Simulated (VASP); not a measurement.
# NbTe4 (P4/mcc) in VASP: single point with PBEsol

Aim: the single point of NbTe4 with PBEsol.

All numbers are computed with VASP 6.6.1; they aren't measurements. Logs are shortened: lines on timing, memory, paths and dates and some standing lists are left out, and cuts for length are marked.

**1. The cell of the first run**

The structure is tetragonal, space group P4/mcc (No. 124). Conventional cell: a = 6.499 Å, b = 6.499 Å, c = 6.837 Å, α = 90.00°, β = 90.00°, γ = 90.00°. Within 3.8 Å of Nb (site symmetry 422) lie 8 Te at 2.90 Å and 2 Nb at 3.42 Å. Within 3.9 Å of Te (site symmetry m) lie 9 Te at 2.87 to 3.89 Å and 2 Nb at 2.90 Å.

**2. Single point, PBEsol**

INCAR

```
  ALGO = Normal
  EDIFF = 1E-6
  ENCUT = 500
  GGA = PS
  GGA_COMPAT = F
  ISIF = 2
  ISMEAR = 0
  LASPH = T
  LCHARG = T
  LELF = T
  LREAL = F
  LVHAR = T
  LWAVE = F
  NBANDS = 48
  NELM = 120
  PREC = Accurate
  SIGMA = 0.1
```

KPOINTS

```
k-points
0
Gamma
  4 4 4
```

POSCAR

```
NbTe4
1.0
    6.4990000000      0.0000000000      0.0000000000
    0.0000000000      6.4990000000      0.0000000000
    0.0000000000      0.0000000000      6.8370000000
Nb Te
2 8
Direct
    0.0000000000      0.0000000000      0.2500000000
    0.0000000000      0.0000000000      0.7500000000
    0.1425000000      0.3316000000      0.0000000000
    0.6684000000      0.1425000000      0.0000000000
    0.8575000000      0.6684000000      0.0000000000
    0.3316000000      0.8575000000      0.0000000000
    0.8575000000      0.3316000000      0.5000000000
    0.3316000000      0.1425000000      0.5000000000
    0.1425000000      0.6684000000      0.5000000000
    0.6684000000      0.8575000000      0.5000000000
```

Potentials or basis: VASP PAW PBE potentials, release 64 (Nb_sv, Te).

Run with:

```sh
cat potpaw_PBE.64/Nb_sv/POTCAR potpaw_PBE.64/Te/POTCAR > POTCAR
mpirun -np 1 vasp_std > vasp.out
```

OUTCAR:

```text
EDIFF = 1E-6
   ENCUT = 500
   GGA = PS
   ISIF = 2
   ISMEAR = 0
   LASPH = T
   LREAL = F
   NELM = 120
   PREC = Accurate

 ion  position               nearest neighbor table
   1  0.000  0.000  0.250-   3 2.90   4 2.90   5 2.90   6 2.90   7 2.90   8 2.90   9 2.90  10 2.90

   2  0.000  0.000  0.750-   3 2.90   4 2.90   5 2.90   6 2.90   7 2.90   8 2.90   9 2.90  10 2.90

   3  0.142  0.332  0.000-   5 2.87   2 2.90   1 2.90   4 3.32   6 3.32   6 3.63   4 3.63
   4  0.668  0.142  0.000-   6 2.87   2 2.90   1 2.90   5 3.32   3 3.32   5 3.63   3 3.63
   5  0.858  0.668  0.000-   3 2.87   2 2.90   1 2.90   4 3.32   6 3.32   4 3.63   6 3.63
   6  0.332  0.858  0.000-   4 2.87   2 2.90   1 2.90   3 3.32   5 3.32   5 3.63   3 3.63
   7  0.858  0.332  0.500-   9 2.87   2 2.90   1 2.90   8 3.32  10 3.32  10 3.63   8 3.63
   8  0.332  0.142  0.500-  10 2.87   2 2.90   1 2.90   9 3.32   7 3.32   9 3.63   7 3.63
   9  0.142  0.668  0.500-   7 2.87   2 2.90   1 2.90   8 3.32  10 3.32  10 3.63   8 3.63
  10  0.668  0.858  0.500-   8 2.87   2 2.90   1 2.90   7 3.32   9 3.32   7 3.63   9 3.63

  LATTYP: Found a simple tetragonal cell.
 ALAT       =     6.4990000000
 C/A-ratio  =     1.0520080012

  Lattice vectors:

 A1 = (   6.4990000000,   0.0000000000,   0.0000000000)
 A2 = (   0.0000000000,   6.4990000000,   0.0000000000)
 A3 = (   0.0000000000,   0.0000000000,   6.8370000000)

Analysis of symmetry for initial positions (statically):
=====================================================================
 Subroutine PRICEL returns:
 Original cell was already a primitive cell.

 Routine SETGRP: Setting up the symmetry group for a
 simple tetragonal supercell.

 Subroutine GETGRP returns: Found 16 space group operations
 (whereof  8 operations were pure point group operations)
 out of a pool of 16 trial point group operations.

The static configuration has the point symmetry C_4h.
 The point group associated with its full space group is D_4h.

Analysis of symmetry for dynamics (positions and initial velocities):
=====================================================================
 Subroutine PRICEL returns:
 Original cell was already a primitive cell.

 Routine SETGRP: Setting up the symmetry group for a
 simple tetragonal supercell.

 Subroutine GETGRP returns: Found 16 space group operations
 (whereof  8 operations were pure point group operations)
 out of a pool of 16 trial point group operations.

The dynamic configuration has the point symmetry C_4h.
 The point group associated with its full space group is D_4h.

 Subroutine INISYM returns: Found 16 space group operations
 (whereof  8 operations are pure point group operations),
 and found     1 'primitive' translations

----------------------------------------------------------------------------------------

                                     Primitive cell

  volume of cell :     288.7744

  direct lattice vectors                    reciprocal lattice vectors
     6.499000000  0.000000000  0.000000000     0.153869826  0.000000000  0.000000000
     0.000000000  6.499000000  0.000000000     0.000000000  0.153869826  0.000000000
     0.000000000  0.000000000  6.837000000     0.000000000  0.000000000  0.146262981

  length of vectors
     6.499000000  6.499000000  6.837000000     0.153869826  0.153869826  0.146262981

  position of ions in fractional coordinates (direct lattice)
     0.000000000  0.000000000  0.250000000
     0.000000000  0.000000000  0.750000000
     0.142500000  0.331600000  0.000000000
     0.668400000  0.142500000  0.000000000
     0.857500000  0.668400000  0.000000000
     0.331600000  0.857500000  0.000000000
     0.857500000  0.331600000  0.500000000
     0.331600000  0.142500000  0.500000000
     0.142500000  0.668400000  0.500000000
     0.668400000  0.857500000  0.500000000

  ion indices of the primitive-cell ions
   primitive index   ion index
                 1           1
                 2           2
                 3           3
                 4           4
                 5           5
                 6           6
                 7           7
                 8           8
                 9           9
                10          10

----------------------------------------------------------------------------------------

 KPOINTS: k-points

Automatic generation of k-mesh.
 Grid dimensions read from file:
 generate k-points for:    4    4    4

 Generating k-lattice:

  Cartesian coordinates                     Fractional coordinates (reciprocal lattice)
     0.038467457  0.000000000  0.000000000     0.250000000  0.000000000  0.000000000
     0.000000000  0.038467457  0.000000000     0.000000000  0.250000000  0.000000000
     0.000000000  0.000000000  0.036565745     0.000000000  0.000000000  0.250000000

  Length of vectors
     0.038467457  0.038467457  0.036565745

  Shift w.r.t. Gamma in fractional coordinates (k-lattice)
     0.000000000  0.000000000  0.000000000

 Subroutine IBZKPT returns following result:
 ===========================================

 Found     18 irreducible k-points:

 Following reciprocal coordinates:
            Coordinates               Weight
  0.000000  0.000000  0.000000      1.000000
  0.250000  0.000000  0.000000      4.000000
  0.500000  0.000000  0.000000      2.000000
  0.250000  0.250000  0.000000      4.000000
  0.500000  0.250000  0.000000      4.000000
  0.500000  0.500000  0.000000      1.000000
[... 10 lines left out ...]
  0.500000  0.250000  0.500000      4.000000
  0.500000  0.500000  0.500000      1.000000
   k-points           NKPTS =     18   k-points in BZ     NKDIM =     18   number of bands    NBANDS=     48
   number of dos      NEDOS =    301   number of ions     NIONS =     10
   total plane-waves  NPLWV = 115200
   dimension x,y,z NGX =    48 NGY =   48 NGZ =   50
   dimension x,y,z NGXF=    96 NGYF=   96 NGZF=  100
   ions per type =               2   8
   NGX,Y,Z   is equivalent  to a cutoff of  12.28, 12.28, 12.16 a.u.
   NGXF,Y,Z  is equivalent  to a cutoff of  24.56, 24.56, 24.32 a.u.
 SYSTEM =  unknown system
   PREC   = accura    normal or accurate (medium, high low for compatibility)
   ISTART =      0    job   : 0-new  1-cont  2-samecut
   ICHARG =      2    charge: 1-file 2-atom 10-const
   ISPIN  =      1    spin polarized calculation?
   LNONCOLLINEAR =      F non collinear calculations
   LSORBIT =      F    spin-orbit coupling
   LASPH  =      T    aspherical Exc in radial PAW
   ENCUT  =  500.0 eV  36.75 Ry    6.06 a.u.  11.85 11.85 12.47*2*pi/ulx,y,z
   NELM   =    120;   NELMIN=  2; NELMDL= -5     # of ELM steps
   EDIFF  = 0.1E-05   stopping-criterion for ELM
   LREAL  =      F    real-space projection
   EDIFFG = 0.1E-04   stopping-criterion for IOM
   NSW    =      0    number of steps for IOM
   IBRION =     -1    ionic relax: 0-MD 1-quasi-New 2-CG
   NFREE  =      0    steps in history (QN), initial steepest desc. (CG)
   ISIF   =      2    stress and relaxation
   ISYM   =      2    0-nonsym 1-usesym 2-fastsym
   POTIM  = 0.5000    time-step for ionic-motion
   TEBEG  =    0.0;   TEEND  =   0.0 temperature during run
   PSTRESS=    0.0 pullay stress
   NELECT =      74.0000    total number of electrons
   NUPDOWN=      -1.0000    fix difference up-down
   EMIN   =  10.00;   EMAX   =-10.00  energy-range for DOS
   EFERMI =   0.00;   METHOD = LEGACY
   ISMEAR =     0;   SIGMA  =   0.10  broadening in eV -4-tet -1-fermi 0-gaus
   EFERMI_NEDOS =   21; number of points for ismear=-14 and -15
   IALGO  =     38    algorithm
   IMIX   =      4    mixing-type and parameters
     AMIX     =   0.40;   BMIX     =  1.00
     AMIX_MAG =   1.60;   BMIX_MAG =  1.00
  volume/ion in A,a.u.               =      28.88       194.87
  Fermi-wavevector in a.u.,A,eV,Ry     =   1.039838  1.965010 14.711489  1.081264
  Thomas-Fermi vector in A             =   2.174387
   LORBIT       =      0    0 simple, 1 ext, 2 COOP (PROOUT), +10 PAW based schemes
   GGA     = PS    functional components
   LHFCALC =     F    Hartree Fock is set to
   AEXX    =    0.0000 exact exchange contribution
   IVDW    =     0    specifies the selected vdW correction
   LEPSILON=     F    determine dielectric tensor
   LRPA    =     F    only Hartree local field effects (RPA)
 non-spin polarized calculation
 Gauss-broadening in eV      SIGMA  =   0.10
  energy-cutoff  :      500.00
  volume of cell :      288.77
 maximum number of plane-waves:      7368
 NGX is ok and might be reduce to    48
   NGX = 23   NGY = 23   NGZ = 25

 number of electron      73.9999993 magnetization

 Free energy of the ion-electron system (eV)
  ---------------------------------------------------
  ext. energy  EPLUGINS =         0.00000000
  ---------------------------------------------------
  free energy    TOTEN  =       -53.44768733 eV

  energy without entropy =      -53.42552991  energy(sigma->0) =      -53.43660862

 E-fermi :   7.4825     XC(G=0):  -9.8590

 val. band max:        7.4802093954   @ k =   0.5000   0.2500   0.2500
 cond. band min:       7.5541617940   @ k =   0.2500   0.2500   0.5000
 fundamental gap:      0.0739523986
 Fermi energy:         7.4824561379

 k-point     1 :       0.0000    0.0000    0.0000
  band No.  band energies     occupation
      1     -48.1075      2.00000
      2     -48.0948      2.00000
      3     -24.3300      2.00000
      4     -24.2057      2.00000
      5     -24.2057      2.00000
      6     -24.1781      2.00000
[... 40 lines left out ...]
     47       9.6390      0.00000
     48      10.4677      0.00000

 k-point     2 :       0.2500    0.0000    0.0000
  band No.  band energies     occupation
      1     -48.1075      2.00000
      2     -48.0948      2.00000
      3     -24.3300      2.00000
      4     -24.2058      2.00000
      5     -24.2057      2.00000
      6     -24.1781      2.00000
[... 808 lines left out ...]
 k-point    18 :       0.5000    0.5000    0.5000
  band No.  band energies     occupation
      1     -48.1012      2.00000
      2     -48.1012      2.00000
      3     -24.2330      2.00000
      4     -24.2330      2.00000
      5     -24.1920      2.00000
      6     -24.1920      2.00000
[... 40 lines left out ...]
     47       9.4148      0.00000
     48       9.4148      0.00000

------------------------ aborting loop because EDIFF is reached ----------------------------------------

  FORCE on cell =-STRESS in cart. coord.  units (eV):
  Direction    XX          YY          ZZ          XY          YZ          ZX
  --------------------------------------------------------------------------------------
  -------------------------------------------------------------------------------------
  Total       -1.3637234     -1.3637234     -2.9723366      0.0000000     -0.0000000      0.0000000
  in kB       -7.5662072     -7.5662072    -16.4911111      0.0000000     -0.0000000      0.0000000
  external PRESSURE =     -10.5411752 kB  Pullay stress =       0.0000000 kB

 VOLUME and BASIS-vectors are now :
 -----------------------------------------------------------------------------
  energy-cutoff  :      500.00
  volume of cell :      288.77
      direct lattice vectors                 reciprocal lattice vectors
     6.499000000  0.000000000  0.000000000     0.153869826  0.000000000  0.000000000
     0.000000000  6.499000000  0.000000000     0.000000000  0.153869826  0.000000000
     0.000000000  0.000000000  6.837000000     0.000000000  0.000000000  0.146262981

 POSITION                                       TOTAL-FORCE (eV/Angst)
 -----------------------------------------------------------------------------------
      0.00000      0.00000      1.70925         0.000000      0.000000     -0.000000
      0.00000      0.00000      5.12775         0.000000      0.000000     -0.000000
      0.92611      2.15507      0.00000         0.121364     -0.460275     -0.000000
      4.34393      0.92611      0.00000         0.460275      0.121364     -0.000000
      5.57289      4.34393      0.00000        -0.121364      0.460275     -0.000000
      2.15507      5.57289      0.00000        -0.460275     -0.121364      0.000000
      5.57289      2.15507      3.41850        -0.121364     -0.460275     -0.000000
      2.15507      0.92611      3.41850        -0.460275      0.121364      0.000000
      0.92611      4.34393      3.41850         0.121364      0.460275      0.000000
      4.34393      5.57289      3.41850         0.460275     -0.121364     -0.000000
 -----------------------------------------------------------------------------------
    total drift:                               -0.000000      0.000000      0.000000

  FREE ENERGIE OF THE ION-ELECTRON SYSTEM (eV)
  ---------------------------------------------------
  free  energy   TOTEN  =       -53.4476873267 eV

  energy  without entropy=      -53.4255299090  energy(sigma->0) =      -53.43660862
```

It took 4.6 min on 1 thread of Intel Xeon 8481C, shared host; peak memory 0.45 GiB.

Results:

| Item | Value |
| --- | --- |
| Free energy | -53.4477 eV |
| Pressure | -1.1 GPa |
| Largest force | 0.476 eV/Å |
| Band gap on the k mesh | zero (bands 37 and 38 overlap by 0.55 eV) |

Forces in eV/Å, atoms in the order of the input:
```
Nb   0.000  0.000  0.000
Nb   0.000  0.000  0.000
Te   0.121 -0.460  0.000
Te   0.460  0.121  0.000
Te  -0.121  0.460  0.000
Te  -0.460 -0.121  0.000
Te  -0.121 -0.460  0.000
Te  -0.460  0.121  0.000
Te   0.121  0.460  0.000
Te   0.460 -0.121  0.000
```

Caveat: the PAW data sets were made with another functional, which shifts forces and pressure a little; spin-orbit coupling is left out, which moves the levels of the heavy elements.

The gap in the log of VASP goes by the Fermi energy; the results here count the filled bands.